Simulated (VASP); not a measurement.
## AlAs: input slips in a phonon run and what they do

Some phonon runs on AlAs get a fault in the input on purpose. Which of them show, and how? The starting structure is a measured crystal structure from the Crystallography Open Database.

Method: Kohn-Sham DFT with plane waves and PAW; LDA, in VASP 6.6.1.

### 1. Set-up

It takes space group F-43m (No. 216, cubic). The conventional cell has a = 5.661 Å, b = 5.661 Å, c = 5.661 Å, α = 90.00°, β = 90.00°, γ = 90.00°. Nearest to As lie 4 Al at 2.45 Å. Nearest to Al lie 4 As at 2.45 Å. Farther neighbours are not listed.

Structure file:

```
As Al
1.0
     0.00000    2.83040    2.83040
     2.83040    0.00000    2.83040
     2.83040    2.83040    0.00000
As Al
1 1
Direct
  0.75000 0.75000 0.75000
  0.00000 0.00000 0.00000
```

### 2. Reference modes

The cell comes from a relaxation at this level, not shown (44.79 Å³).

Input file INCAR:

```
SYSTEM = AlAs
PREC = Accurate
ENCUT = 450
EDIFF = 1E-08
NELM = 100
ISMEAR = 0
SIGMA = 0.03
LREAL = .FALSE.
ALGO = Normal
GGA = CA
NBANDS = 10
LORBIT = 11
LWAVE = .FALSE.
LCHARG = .FALSE.
KPAR = 2
IBRION = 8
LEPSILON = .TRUE.
ISIF = 2
```

Input file POSCAR:

```
AlAs
1.0
    0.0000000000      2.8188019897      2.8188019897
    2.8188019897      0.0000000000      2.8188019897
    2.8188019897      2.8188019897      0.0000000000
As Al
1 1
Direct
    0.7500000000      0.7500000000      0.7500000000
    0.0000000000      0.0000000000      0.0000000000
```

Input file KPOINTS:

```
Automatic mesh
0
Gamma
10 10 10
0 0 0
```

Potentials, in the order of the species: As and Al (LDA family, release 64).

On the command line:

```bash
mpirun -np 2 vasp_std
```

The log of the run:

```text
[banner, memory and clock lines left out]
running    2 mpi-ranks, on    1 nodes
 distrk:  each k-point on    1 cores,    2 groups
 distr:  one band on    1 cores,    1 groups

 POSCAR found type information on POSCAR AsAl
 POSCAR found :  2 types and       2 ions
 LDA part: xc-table for (Slater(with rela. corr.)+CA(PZ))
 , standard interpolation
 POSCAR, INCAR and KPOINTS ok, starting setup
 FFT: planning ... GRIDC
 FFT: planning ... GRID_SOFT
 FFT: planning ... GRID
 WAVECAR not read
 entering main loop
       N       E                     dE             d eps       ncg     rms          rms(c)
DAV:   1     0.108436817935E+02    0.10844E+02   -0.28427E+03   964   0.530E+02
DAV:   2    -0.100308625911E+02   -0.20875E+02   -0.20063E+02  1194   0.878E+01
DAV:   3    -0.108302326997E+02   -0.79937E+00   -0.79862E+00  1202   0.176E+01
DAV:   4    -0.108352997596E+02   -0.50671E-02   -0.50667E-02  1118   0.165E+00
DAV:   5    -0.108353549124E+02   -0.55153E-04   -0.55152E-04  1146   0.162E-01    0.340E+00
DAV:   6    -0.105768774231E+02    0.25848E+00   -0.42699E-01  1006   0.253E+00    0.192E+00
DAV:   7    -0.105192765816E+02    0.57601E-01   -0.19284E-01  1128   0.180E+00    0.666E-01
DAV:   8    -0.105157133846E+02    0.35632E-02   -0.13598E-02  1000   0.572E-01    0.913E-02
DAV:   9    -0.105156747159E+02    0.38669E-04   -0.74836E-04  1052   0.149E-01    0.418E-02
DAV:  10    -0.105156863310E+02   -0.11615E-04   -0.35916E-05  1050   0.326E-02    0.108E-02
DAV:  11    -0.105156875605E+02   -0.12296E-05   -0.25283E-06  1134   0.946E-03    0.620E-03
DAV:  12    -0.105156872160E+02    0.34449E-06   -0.15298E-06  1022   0.503E-03    0.129E-03
DAV:  13    -0.105156872194E+02   -0.33746E-08   -0.41375E-08  1098   0.136E-03
   1 F= -.10515687E+02 E0= -.10515687E+02  d E =-.522969E-15
 Linear response reoptimize wavefunctions to high precision
DAV:   1    -0.105156872177E+02    0.16589E-08   -0.50797E-09  1022   0.329E-04
DAV:   2    -0.105156872178E+02   -0.70486E-11   -0.90060E-11   542   0.693E-05
 Linear response G [H, r] |phi>, progress :
  Direction:   1
       N       E                     dE             d eps       ncg     rms
RMM:   1    -0.460365286257E+02   -0.46037E+02    0.18008E+01  2390   0.445E+01
RMM:   2    -0.361655974915E+02    0.98709E+01   -0.41160E+00  1549   0.115E+01
RMM:   3    -0.361336153606E+02    0.31982E-01   -0.10297E-01  1566   0.155E+00
RMM:   4    -0.361308019314E+02    0.28134E-02   -0.66928E-03  1662   0.237E-01
RMM:   5    -0.361303095636E+02    0.49237E-03   -0.48471E-04  1651   0.401E-02
RMM:   6    -0.361302707427E+02    0.38821E-04   -0.54462E-05  1712   0.785E-03
RMM:   7    -0.361302661815E+02    0.45612E-05   -0.10212E-05  1700   0.172E-03
RMM:   8    -0.361302655632E+02    0.61825E-06   -0.14637E-05  1691   0.564E-04
RMM:   9    -0.361302650086E+02    0.55462E-06    0.10911E-05  1390   0.327E-04
RMM:  10    -0.361302649019E+02    0.10671E-06    0.11005E-05  1121   0.288E-04
RMM:  11    -0.361302648234E+02    0.78501E-07   -0.21850E-06   989   0.287E-04
RMM:  12    -0.361302645544E+02    0.26903E-06    0.14865E-05   884   0.288E-04
RMM:  13    -0.361302640837E+02    0.47064E-06    0.33217E-06   746   0.285E-04
 Linear response G [H, r] |phi>, progress :
  Direction:   2
       N       E                     dE             d eps       ncg     rms
RMM:   1    -0.471873447372E+02   -0.47187E+02   -0.25551E+01  2375   0.431E+01
RMM:   2    -0.378087421981E+02    0.93786E+01   -0.33554E+00  1540   0.108E+01
RMM:   3    -0.377891636877E+02    0.19579E-01   -0.86223E-02  1571   0.142E+00
RMM:   4    -0.377863370978E+02    0.28266E-02   -0.64671E-03  1661   0.219E-01
RMM:   5    -0.377858457945E+02    0.49130E-03   -0.47577E-04  1648   0.376E-02
RMM:   6    -0.377858070327E+02    0.38762E-04   -0.51120E-05  1707   0.743E-03
RMM:   7    -0.377858025809E+02    0.44518E-05   -0.40697E-06  1699   0.172E-03
RMM:   8    -0.377858022900E+02    0.29093E-06    0.77563E-06  1688   0.641E-04
RMM:   9    -0.377858024920E+02   -0.20203E-06    0.63493E-06  1352   0.422E-04
RMM:  10    -0.377858022942E+02    0.19786E-06    0.16224E-05  1068   0.388E-04
RMM:  11    -0.377858024213E+02   -0.12715E-06    0.91830E-06   952   0.386E-04
RMM:  12    -0.377858022358E+02    0.18548E-06    0.55287E-06   846   0.385E-04
 Linear response G [H, r] |phi>, progress :
  Direction:   3
       N       E                     dE             d eps       ncg     rms
RMM:   1    -0.250453450534E+02   -0.25045E+02    0.19178E+02  2254   0.419E+01
RMM:   2    -0.228813256329E+02    0.21640E+01   -0.28655E+00  1531   0.994E+00
RMM:   3    -0.228874118864E+02   -0.60863E-02   -0.63402E-02  1542   0.139E+00
RMM:   4    -0.228877249371E+02   -0.31305E-03   -0.11183E-03  1631   0.217E-01
RMM:   5    -0.228877426382E+02   -0.17701E-04   -0.34389E-05  1647   0.368E-02
RMM:   6    -0.228877432300E+02   -0.59188E-06    0.16096E-06  1703   0.751E-03
RMM:   7    -0.228877432663E+02   -0.36247E-07    0.30144E-06  1676   0.170E-03
RMM:   8    -0.228877432770E+02   -0.10745E-07    0.26389E-06  1627   0.598E-04
RMM:   9    -0.228877433112E+02   -0.34123E-07    0.21275E-06  1346   0.359E-04
RMM:  10    -0.228877433081E+02    0.30895E-08    0.20885E-06  1159   0.318E-04
RMM:  11    -0.228877431072E+02    0.20085E-06    0.48694E-06   939   0.314E-04
RMM:  12    -0.228877432896E+02   -0.18243E-06    0.80520E-06   833   0.313E-04
[...]
RMM:   1    -0.113114765376E+01   -0.11311E+01   -0.48690E+00  7776   0.319E+00
RMM:   2    -0.116028945392E+01   -0.29142E-01   -0.13556E-02  5572   0.588E-01    0.147E+00
RMM:   3    -0.110610691435E+01    0.54183E-01   -0.35929E-02  5563   0.826E-01    0.810E-01
RMM:   4    -0.113626062841E+01   -0.30154E-01   -0.35818E-02  5593   0.864E-01    0.144E-01
RMM:   5    -0.114827338838E+01   -0.12013E-01   -0.10305E-03  5681   0.192E-01    0.187E-02
RMM:   6    -0.114882545661E+01   -0.55207E-03   -0.28829E-05  5838   0.304E-02    0.110E-02
RMM:   7    -0.114918128868E+01   -0.35583E-03   -0.17853E-06  5734   0.849E-03    0.811E-04
RMM:   8    -0.114918106488E+01    0.22380E-06   -0.64280E-08  6103   0.102E-03    0.406E-04
RMM:   9    -0.114918289293E+01   -0.18281E-05   -0.75865E-08  5939   0.323E-04    0.338E-05
RMM:  10    -0.114918385578E+01   -0.96285E-06   -0.14204E-07  4901   0.639E-05    0.121E-05
RMM:  11    -0.114918316739E+01    0.68839E-06    0.40813E-08  3414   0.498E-05    0.249E-06
 change of polarisation eV/A/(eV/A) component  1 :     2.137     0.647     0.361
 dielectric tensor                  component  1 :     9.632     2.616     1.459
 Linear response to external field, progress :
  Direction:   2
       N       E                     dE             d eps       ncg     rms          rms(c)
RMM:   1    -0.113145147322E+01   -0.11315E+01   -0.48720E+00  7776   0.319E+00
RMM:   2    -0.116029095015E+01   -0.28839E-01   -0.13535E-02  5568   0.588E-01    0.147E+00
RMM:   3    -0.110610917001E+01    0.54182E-01   -0.35904E-02  5562   0.825E-01    0.810E-01
RMM:   4    -0.113626446023E+01   -0.30155E-01   -0.35815E-02  5590   0.864E-01    0.144E-01
RMM:   5    -0.114827244438E+01   -0.12008E-01   -0.10319E-03  5678   0.192E-01    0.187E-02
RMM:   6    -0.114882618958E+01   -0.55375E-03   -0.29114E-05  5832   0.305E-02    0.110E-02
RMM:   7    -0.114918117513E+01   -0.35499E-03   -0.18069E-06  5739   0.849E-03    0.809E-04
RMM:   8    -0.114918137028E+01   -0.19515E-06   -0.54808E-08  6114   0.101E-03    0.406E-04
RMM:   9    -0.114918302571E+01   -0.16554E-05    0.75101E-09  5927   0.323E-04    0.344E-05
RMM:  10    -0.114918358231E+01   -0.55660E-06    0.73919E-08  4920   0.640E-05    0.120E-05
RMM:  11    -0.114918306549E+01    0.51682E-06    0.35497E-07  3360   0.498E-05    0.252E-06
 change of polarisation eV/A/(eV/A) component  2 :     0.581     2.137     0.366
 dielectric tensor                  component  2 :     2.346     9.632     1.477
 Linear response to external field, progress :
  Direction:   3
       N       E                     dE             d eps       ncg     rms          rms(c)
RMM:   1    -0.113184165251E+01   -0.11318E+01   -0.48759E+00  7776   0.319E+00
RMM:   2    -0.116028591042E+01   -0.28444E-01   -0.13608E-02  5572   0.588E-01    0.147E+00
RMM:   3    -0.110610733504E+01    0.54179E-01   -0.35934E-02  5562   0.826E-01    0.810E-01
RMM:   4    -0.113626065832E+01   -0.30153E-01   -0.35819E-02  5593   0.864E-01    0.144E-01
RMM:   5    -0.114827351615E+01   -0.12013E-01   -0.10306E-03  5679   0.192E-01    0.187E-02
RMM:   6    -0.114882520496E+01   -0.55169E-03   -0.28853E-05  5833   0.304E-02    0.110E-02
RMM:   7    -0.114918120579E+01   -0.35600E-03   -0.17861E-06  5738   0.849E-03    0.811E-04
RMM:   8    -0.114918141119E+01   -0.20540E-06   -0.63314E-08  6091   0.102E-03    0.406E-04
RMM:   9    -0.114918291024E+01   -0.14990E-05   -0.66695E-08  5932   0.323E-04    0.343E-05
RMM:  10    -0.114918351291E+01   -0.60267E-06    0.86345E-08  4901   0.640E-05    0.121E-05
RMM:  11    -0.114918325575E+01    0.25716E-06    0.88529E-08  3395   0.498E-05    0.253E-06
 change of polarisation eV/A/(eV/A) component  3 :     0.477     0.532     2.137
 dielectric tensor                  component  3 :     1.927     2.147     9.632
 Linear response DOF=           2
 Linear response progress:
  Degree of freedom:   1/  2
       N       E                     dE             d eps       ncg     rms          rms(c)
RMM:   1    -0.459087590842E-01   -0.45909E-01    0.85950E-02  7780   0.118E+00
RMM:   2    -0.461087196356E-01   -0.19996E-03   -0.10322E-03  5450   0.198E-01    0.879E-02
RMM:   3    -0.462413737228E-01   -0.13265E-03   -0.10728E-04  5603   0.438E-02    0.497E-02
RMM:   4    -0.466077458589E-01   -0.36637E-03   -0.87206E-05  5538   0.389E-02    0.635E-03
RMM:   5    -0.465992173660E-01    0.85285E-05   -0.65649E-06  5758   0.766E-03    0.218E-03
RMM:   6    -0.465937611323E-01    0.54562E-05   -0.11235E-07  5949   0.110E-03    0.128E-03
RMM:   7    -0.465907706141E-01    0.29905E-05   -0.79701E-08  5900   0.365E-04    0.182E-04
RMM:   8    -0.465906427331E-01    0.12788E-06   -0.26111E-08  6058   0.882E-05    0.186E-05
RMM:   9    -0.465906664423E-01   -0.23709E-07    0.28840E-08  6054   0.302E-05    0.312E-06
RMM:  10    -0.465906858591E-01   -0.19417E-07    0.41586E-08  6232   0.173E-05    0.216E-06
RMM:  11    -0.465906786626E-01    0.71965E-08    0.39216E-08  5305   0.152E-05    0.473E-07
 first order change of Fermi-energy   0.32954E-01
 force on displaced ion       1 direction 1 :  -9.397  -0.000  -0.000
 Born effective charge ion    1 direction 1 :  -2.146   0.000   0.000
 Linear response progress:
  Degree of freedom:   2/  2
       N       E                     dE             d eps       ncg     rms          rms(c)
RMM:   1    -0.701605445740E-02   -0.70161E-02    0.93538E-04  7931   0.538E-01
RMM:   2    -0.592900010631E-02    0.10871E-02   -0.56200E-04  5328   0.132E-01    0.494E-02
RMM:   3    -0.585916014613E-02    0.69840E-04   -0.34970E-06  5645   0.243E-02    0.300E-02
RMM:   4    -0.582802436838E-02    0.31136E-04   -0.16139E-05  5541   0.203E-02    0.219E-03
RMM:   5    -0.581999007225E-02    0.80343E-05   -0.48592E-07  5800   0.288E-03    0.671E-04
RMM:   6    -0.581731016441E-02    0.26799E-05   -0.18597E-07  5785   0.836E-04    0.225E-04
RMM:   7    -0.581690947309E-02    0.40069E-06   -0.31898E-07  5843   0.220E-04    0.414E-05
RMM:   8    -0.581686763323E-02    0.41840E-07   -0.31613E-08  5929   0.409E-05    0.170E-05
RMM:   9    -0.581688444331E-02   -0.16810E-07   -0.13904E-08  6031   0.202E-05    0.246E-06
RMM:  10    -0.581688172484E-02    0.27185E-08    0.88151E-09  5919   0.104E-05    0.714E-07
 first order change of Fermi-energy  -0.32672E-01
 force on displaced ion       2 direction 1 :  -9.401  -0.000  -0.000
 Born effective charge ion    2 direction 1 :   2.121   0.000   0.000
 Born effective charges drift removed
 Linear response finished
```

Wall time 3 min (2 MPI ranks of Intel Xeon Platinum 8259CL at 2.50GHz (Skylake/Cascade Lake), shared host); peak memory 0.55 GiB; 6 min of CPU time.

Lines that name or quote the potential files are left out of all logs, and their timing lines are given in words.

Parts of OUTCAR (step 2):

```text
ion  position               nearest neighbor table
   1  0.750  0.750  0.750-   2 2.44   2 2.44   2 2.44   2 2.44
   2  0.000  0.000  0.000-   1 2.44   1 2.44   1 2.44   1 2.44

  LATTYP: Found a face centered cubic cell.
 ALAT       =     5.6376039794

 Subroutine GETGRP returns: Found 24 space group operations
 (whereof 24 operations were pure point group operations)

The static configuration has the point symmetry T_d .

 Found     47 irreducible k-points:

   k-points           NKPTS =     47   k-points in BZ     NKDIM =     47   number of bands    NBANDS=     10

   dimension x,y,z NGX =    28 NGY =   28 NGZ =   28
   dimension x,y,z NGXF=    56 NGYF=   56 NGZF=   56

   ENCUT  =  450.0 eV  33.07 Ry    5.75 a.u.   6.90  6.90  6.90*2*pi/ulx,y,z

   NELECT =       8.0000    total number of electrons

 k-points in reciprocal lattice and weights: Automatic mesh
   0.00000000  0.00000000  0.00000000       0.001
   0.10000000  0.00000000  0.00000000       0.008
   0.20000000  0.00000000  0.00000000       0.008
   0.30000000  0.00000000  0.00000000       0.008
   0.40000000  0.00000000  0.00000000       0.008
   0.50000000  0.00000000  0.00000000       0.004
   0.10000000  0.10000000  0.00000000       0.006
   0.20000000  0.10000000  0.00000000       0.024
   0.30000000  0.10000000  0.00000000       0.024
[...]
-0.30000000  0.40000000  0.20000000       0.024
  -0.30000000  0.50000000  0.20000000       0.012

 average (electrostatic) potential at core
       1 -52.8951       2 -74.2544

  Total       -0.0008458     -0.0008458     -0.0008458      0.0000000      0.0000000     -0.0000000
  in kB       -0.0302532     -0.0302532     -0.0302532      0.0000000      0.0000000     -0.0000000
  external PRESSURE =      -0.0302532 kB  Pullay stress =       0.0000000 kB

  energy-cutoff  :      450.00
  volume of cell :       44.79
      direct lattice vectors                 reciprocal lattice vectors
     0.000000000  2.818801990  2.818801990    -0.177380320  0.177380320  0.177380320
     2.818801990  0.000000000  2.818801990     0.177380320 -0.177380320  0.177380320
     2.818801990  2.818801990  0.000000000     0.177380320  0.177380320 -0.177380320

 POSITION                                       TOTAL-FORCE (eV/Angst)
 -----------------------------------------------------------------------------------
      4.22820      4.22820      4.22820         0.000000      0.000000      0.000000
      0.00000      0.00000      0.00000        -0.000000     -0.000000     -0.000000
 -----------------------------------------------------------------------------------
    total drift:                               -0.000000     -0.000000     -0.000000

 MACROSCOPIC STATIC DIELECTRIC TENSOR (including local field effects in DFT)
 ------------------------------------------------------
           9.632235     0.000000    -0.000000
           0.000000     9.632235     0.000000
          -0.000000     0.000000     9.632235
 ------------------------------------------------------

 PIEZOELECTRIC TENSOR (including local field effects)  for field in x, y, z        (C/m^2)
          XX          YY          ZZ          XY          YZ          ZX
  --------------------------------------------------------------------------------
  x     0.00000    -0.00000     0.00000     0.00000     0.66217     0.00000
  y    -0.00000     0.00000     0.00000     0.00000     0.00000     0.66217
  z    -0.00000     0.00000     0.00000     0.66217     0.00000     0.00000

 BORN EFFECTIVE CHARGES (including local field effects) (in |e|, cummulative output)
 ---------------------------------------------------------------------------------
 ion    1
    1    -2.13571     0.00000     0.00000
    2     0.00000    -2.13571     0.00000
    3    -0.00000    -0.00000    -2.13571
 ion    2
    1     2.13571     0.00000     0.00000
    2     0.00000     2.13571     0.00000
    3     0.00000     0.00000     2.13571

 Eigenvectors and eigenvalues of the dynamical matrix
 ----------------------------------------------------

   1 f  =   10.761558 THz    67.616865 2PiTHz  358.966946 cm-1    44.506209 meV
             X         Y         Z           dx          dy          dz
      4.228203  4.228203  4.228203     0.514474   -0.000000   -0.000000
      0.000000  0.000000  0.000000    -0.857506   -0.000000    0.000000

   2 f  =   10.761558 THz    67.616865 2PiTHz  358.966946 cm-1    44.506209 meV
             X         Y         Z           dx          dy          dz
      4.228203  4.228203  4.228203     0.000000    0.000000   -0.514474
      0.000000  0.000000  0.000000     0.000000    0.000000    0.857506

   3 f  =   10.761558 THz    67.616865 2PiTHz  358.966946 cm-1    44.506209 meV
             X         Y         Z           dx          dy          dz
      4.228203  4.228203  4.228203     0.000000   -0.514474   -0.000000
      0.000000  0.000000  0.000000     0.000000    0.857506   -0.000000

   4 f/i=    0.001078 THz     0.006775 2PiTHz    0.035966 cm-1     0.004459 meV
             X         Y         Z           dx          dy          dz
      4.228203  4.228203  4.228203    -0.840242    0.030279    0.168504
      0.000000  0.000000  0.000000    -0.504116    0.018166    0.101096

   5 f/i=    0.001078 THz     0.006775 2PiTHz    0.035966 cm-1     0.004459 meV
             X         Y         Z           dx          dy          dz
      4.228203  4.228203  4.228203     0.005526    0.848345   -0.124886
      0.000000  0.000000  0.000000     0.003315    0.508977   -0.074927

   6 f/i=    0.001078 THz     0.006775 2PiTHz    0.035966 cm-1     0.004459 meV
             X         Y         Z           dx          dy          dz
      4.228203  4.228203  4.228203     0.171113    0.121286    0.831461
      0.000000  0.000000  0.000000     0.102662    0.072767    0.498847

 MACROSCOPIC STATIC DIELECTRIC TENSOR IONIC CONTRIBUTION
 ------------------------------------------------------
           1.960405     0.000000     0.000000
           0.000000     1.960405     0.000000
           0.000000     0.000000     1.960405
 ------------------------------------------------------

 ELASTIC MODULI CONTR FROM IONIC RELAXATION (kBar)
 Direction    XX          YY          ZZ          XY          YZ          ZX
 --------------------------------------------------------------------------------
 XX          -0.0000      0.0000      0.0000      0.0000     -0.0000      0.0000
 YY           0.0000     -0.0000      0.0000      0.0000      0.0000     -0.0000
 ZZ           0.0000      0.0000     -0.0000     -0.0000      0.0000      0.0000
 XY           0.0000      0.0000     -0.0000   -237.3559      0.0000      0.0000
 YZ          -0.0000      0.0000      0.0000      0.0000   -237.3559      0.0000
 ZX           0.0000     -0.0000      0.0000      0.0000      0.0000   -237.3559
 --------------------------------------------------------------------------------

 PIEZOELECTRIC TENSOR IONIC CONTR  for field in x, y, z        (C/m^2)
          XX          YY          ZZ          XY          YZ          ZX
  --------------------------------------------------------------------------------
  x    -0.00000     0.00000     0.00000     0.00000    -0.64187     0.00000
  y     0.00000    -0.00000     0.00000     0.00000     0.00000    -0.64187
  z     0.00000     0.00000    -0.00000    -0.64187    -0.00000    -0.00000
```

Energies printed during the response cycles are not total energies of the cell.

Reference: the zone-centre mode is T2 359.0 cm⁻¹.

(Continued in part 2 of 3.)

[Lines on the potential files, build, host, timing and source positions are cut from VASP's logs without a mark.]

[Logs are printed without paths, hosts, clocks, repeated set-up lines and the standing remarks that a program may print on its own settings, such as how far it seeks lower states.]

[Hosts, paths, dates, database ids (printed as entryN), source tags and the programs' standing remarks are cut or masked in the printed files.]
